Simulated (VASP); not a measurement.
# GdHSe (P-6m2) in VASP: single point with PBEsol+D4+U

Aim: the single point of GdHSe with PBEsol+D4+U.

Program: VASP 6.6.1. These are calculated values, not measurements. Logs are shortened: lines on timing, memory, paths and dates and some standing lists are left out, and cuts for length are marked.

## (1) The cell of the first run

It takes space group P-6m2 (No. 187, hexagonal). The conventional cell has a = 3.814 Å, b = 3.814 Å, c = 3.867 Å, α = 90.00°, β = 90.00°, γ = 120.00°. Within 2.9 Å of Gd (site symmetry -6m2) lie 3 H at 2.20 Å. Within 2.9 Å of H (site symmetry -6m2) lie 3 Gd at 2.20 Å. Within 3.9 Å of Se (site symmetry -6m2) lie 6 H at 2.93 Å and 6 Gd at 2.93 Å and 8 Se at 3.81 to 3.87 Å.

## (2) Single point, PBEsol+D4+U, collinear spin, ferromagnetic start

The input, INCAR:

```
SYSTEM = GdHSe
PREC = Accurate
ENCUT = 520
EDIFF = 1E-7
ISMEAR = 0
SIGMA = 0.01
LREAL = .False.
LASPH = .True.
NELM = 150
ALGO = Normal
ISIF = 2
LWAVE = .False.
LCHARG = .False.
ISPIN = 2
MAGMOM = 7.51 0 0
LORBIT = 11
LMAXMIX = 6
LDAU = .True.
LDAUTYPE = 2
LDAUL = 3 -1 -1
LDAUU = 6 0 0
LDAUJ = 0 0 0
LDAUPRINT = 1
GGA = PS
IVDW = 13
NBANDS = 24
```

The input, KPOINTS:

```
regular mesh
0
Gamma
  9 9 8
  0 0 0
```

The input, POSCAR:

```
GdHSe
1.0
    3.8139878255      0.0000000000      0.0000000000
   -1.9069939128      3.3030103466      0.0000000000
    0.0000000000      0.0000000000      3.8671647348
Gd H Se
1 1 1
Direct
    0.0000000000      0.0000000000      0.0000000000
    0.3333333333      0.6666666667      0.0000000000
    0.6666666667      0.3333333333      0.5000000000
```

Potentials or basis: VASP PAW PBE potentials, release 64 (Gd, H, Se).

Launch:

```
cat potpaw_PBE.64/Gd/POTCAR potpaw_PBE.64/H/POTCAR potpaw_PBE.64/Se/POTCAR > POTCAR
mpirun -np 1 vasp_std > vasp.out
```

OUTCAR:

```text
SYSTEM = GdHSe
   PREC = Accurate
   ENCUT = 520
   EDIFF = 1E-7
   ISMEAR = 0
   LREAL = .False.
   LASPH = .True.
   NELM = 150
   ISIF = 2
   ISPIN = 2
   LORBIT = 11
   GGA = PS
   IVDW = 13

 ion  position               nearest neighbor table
   1  0.000  0.000  0.000-   2 2.20   2 2.20   2 2.20   3 2.93   3 2.93   3 2.93   3 2.93   3 2.93
                             3 2.93
   2  0.333  0.667  0.000-   1 2.20   1 2.20   1 2.20
   3  0.667  0.333  0.500-   1 2.93   1 2.93   1 2.93   1 2.93   1 2.93   1 2.93

  LATTYP: Found a hexagonal cell.
 ALAT       =     3.8139878255
 C/A-ratio  =     1.0139426007

  Lattice vectors:

 A1 = (   3.8139878255,   0.0000000000,   0.0000000000)
 A2 = (  -1.9069939128,   3.3030103466,   0.0000000000)
 A3 = (   0.0000000000,   0.0000000000,   3.8671647348)

Analysis of symmetry for initial positions (statically):
[... 9 lines left out ...]
 out of a pool of 24 trial point group operations.

The static configuration has the point symmetry D_3h.

Analysis of symmetry for dynamics (positions and initial velocities):
[... 9 lines left out ...]
 out of a pool of 24 trial point group operations.

The dynamic configuration has the point symmetry D_3h.

Analysis of structural, dynamic, and magnetic symmetry:
=====================================================================
 Subroutine PRICEL returns:
[... 7 lines left out ...]
 out of a pool of 24 trial point group operations.

The overall configuration has the point symmetry D_3h.

 Subroutine INISYM returns: Found 12 space group operations
[... 5 lines left out ...]
                                     Primitive cell

  volume of cell :      48.7172

  direct lattice vectors                    reciprocal lattice vectors
     3.813987825  0.000000000  0.000000000     0.262192761  0.151377061  0.000000000
    -1.906993913  3.303010347  0.000000000     0.000000000  0.302754123  0.000000000
     0.000000000  0.000000000  3.867164735     0.000000000  0.000000000  0.258587381

  length of vectors
[... 161 lines left out ...]
  o =  0.9911  v = -0.0000 -0.0082  0.0000 -0.0000  0.0000  1.0000 -0.0000  0.0000  0.0000  0.0000  0.0000  0.0000  0.0000  0.0000      0.0000  0.0000  0.0000  0.0000  0.0000  0.0000  0.0000  0.0000  0.0000  0.0000  0.0000  0.0000  0.0000  0.0000
  o =  0.9911  v = -0.0000 -1.0000 -0.0000 -0.0000 -0.0000 -0.0082 -0.0000  0.0000  0.0000  0.0000  0.0000  0.0000  0.0000  0.0000      0.0000  0.0000  0.0000  0.0000  0.0000  0.0000  0.0000  0.0000  0.0000  0.0000  0.0000  0.0000  0.0000  0.0000
  o =  0.9911  v =  0.0000  0.0000 -0.7582  0.0000 -0.6520  0.0000  0.0000  0.0000  0.0000  0.0000  0.0000  0.0000  0.0000  0.0000      0.0000  0.0000  0.0000  0.0000  0.0000  0.0000  0.0000  0.0000  0.0000  0.0000  0.0000  0.0000  0.0000  0.0000
  o =  0.9911  v = -0.0000  0.0000 -0.6520  0.0000  0.7582  0.0000  0.0000  0.0000  0.0000  0.0000  0.0000  0.0000  0.0000  0.0000      0.0000  0.0000  0.0000  0.0000  0.0000  0.0000  0.0000  0.0000  0.0000  0.0000  0.0000  0.0000  0.0000  0.0000
  o =  0.9920  v = -1.0000  0.0000  0.0000  0.0000 -0.0000 -0.0000  0.0000  0.0000  0.0000  0.0000  0.0000  0.0000  0.0000  0.0000      0.0000  0.0000  0.0000  0.0000  0.0000  0.0000  0.0000  0.0000  0.0000  0.0000  0.0000  0.0000  0.0000  0.0000

 number of electron      24.9999993 magnetization       6.9999972

 Free energy of the ion-electron system (eV)
  ---------------------------------------------------
  ext. energy  EPLUGINS =         0.00000000
  ---------------------------------------------------
  free energy    TOTEN  =       -23.32687764 eV

  energy without entropy =      -23.32687764  energy(sigma->0) =      -23.32687764

 E-fermi :   4.2292     XC(G=0): -10.9385

 val. band max:        4.0733832891   @ k =   0.0000   0.0000   0.5000
 cond. band min:       5.1855086135   @ k =   0.0000   0.0000   0.0000
 fundamental gap:      1.1121253244
 Fermi energy:         4.2291578702

 spin component 1

 k-point     1 :       0.0000    0.0000    0.0000
  band No.  band energies     occupation
      1     -40.5607      1.00000
      2     -17.9158      1.00000
      3     -17.7938      1.00000
      4     -17.7938      1.00000
      5      -9.3574      1.00000
      6      -3.1905      1.00000
[... 1289 lines left out ...]
     23      13.8939      0.00000
     24      15.1455      0.00000

 [... further k-points ...]

------------------------ aborting loop because EDIFF is reached ----------------------------------------

  DFT-D4 for vdW energy calculation

  Edisp (eV):   -0.56612

  FORCE on cell =-STRESS in cart. coord.  units (eV):
  Direction    XX          YY          ZZ          XY          YZ          ZX
  --------------------------------------------------------------------------------------
  -------------------------------------------------------------------------------------
  Total       0.10208     0.10208     0.10782    -0.00000    -0.00000    -0.00000
  in kB       3.35727     3.35727     3.54594    -0.00000    -0.00000    -0.00000
  external pressure =        3.42 kB  Pullay stress =        0.00 kB

 VOLUME and BASIS-vectors are now :
 -----------------------------------------------------------------------------
  energy-cutoff  :      520.00
  volume of cell :       48.72
      direct lattice vectors                 reciprocal lattice vectors
     3.813987825  0.000000000  0.000000000     0.262192761  0.151377061  0.000000000
    -1.906993913  3.303010347  0.000000000     0.000000000  0.302754123  0.000000000
     0.000000000  0.000000000  3.867164735     0.000000000  0.000000000  0.258587381

 POSITION                                       TOTAL-FORCE (eV/Angst)
 -----------------------------------------------------------------------------------
      0.00000      0.00000      0.00000        -0.000000     -0.000000      0.000000
     -0.00000      2.20201      0.00000         0.000000     -0.000000      0.000000
      1.90699      1.10100      1.93358         0.000000      0.000000      0.000000
 -----------------------------------------------------------------------------------
    total drift:                               -0.000000      0.000000      0.000000

  FREE ENERGIE OF THE ION-ELECTRON SYSTEM (eV)
  ---------------------------------------------------
  free  energy   TOTEN  =       -23.8929990454 eV

  energy  without entropy=      -23.8929990454  energy(sigma->0) =      -23.89299905

 total charge

# of ion       s       p       d       f       tot
--------------------------------------------------
    1        2.022   5.615   0.576   6.964  15.176
    2        0.545   0.005   0.000   0.000   0.551
    3        1.435   2.474   0.022   0.000   3.931
--------------------------------------------------
tot          4.002   8.094   0.598   6.964  19.658

 magnetization (x)

# of ion       s       p       d       f       tot
--------------------------------------------------
    1       -0.006  -0.078   0.058   6.896   6.871
    2       -0.016   0.000   0.000   0.000  -0.015
    3       -0.005  -0.048   0.001   0.000  -0.052
--------------------------------------------------
tot         -0.027  -0.126   0.060   6.896   6.804
```

It took 3.3 min on 1 thread of Intel Xeon Platinum 8259CL at 2.50GHz (Skylake/Cascade Lake), shared host; peak memory 0.28 GiB.

Results:

```yaml
Free_energy: -23.8930 eV
Pressure: 0.3 GPa
Band_gap_on_the_k_mesh: 1.11 eV, indirect (least direct gap 1.42 eV)
Net_moment: 7.00 μB per cell
Site_moments: Gd +6.87; H -0.01; Se -0.05 μB
Valence_electrons_inside_the_program's_atomic_spheres: Gd 15.18; H 0.55; Se 3.93
Dispersion_energy_per_atom: -0.189 eV
```

Eigenvalues of the final occupation matrices:
```csv
site,spin,trace,eigenvalues
site 1 f,1,6.94,0.99 0.99 0.99 0.99 0.99 0.99 0.99
site 1 f,2,0.03,0.00 0.00 0.00 0.00 0.01 0.01 0.01
```

Caveat: the PAW data sets were made with another functional, which shifts forces and pressure a little; spin-orbit coupling is left out, which moves the levels of the heavy elements; a cell with one magnetic atom can't hold antiferromagnetic order, which such compounds often take.
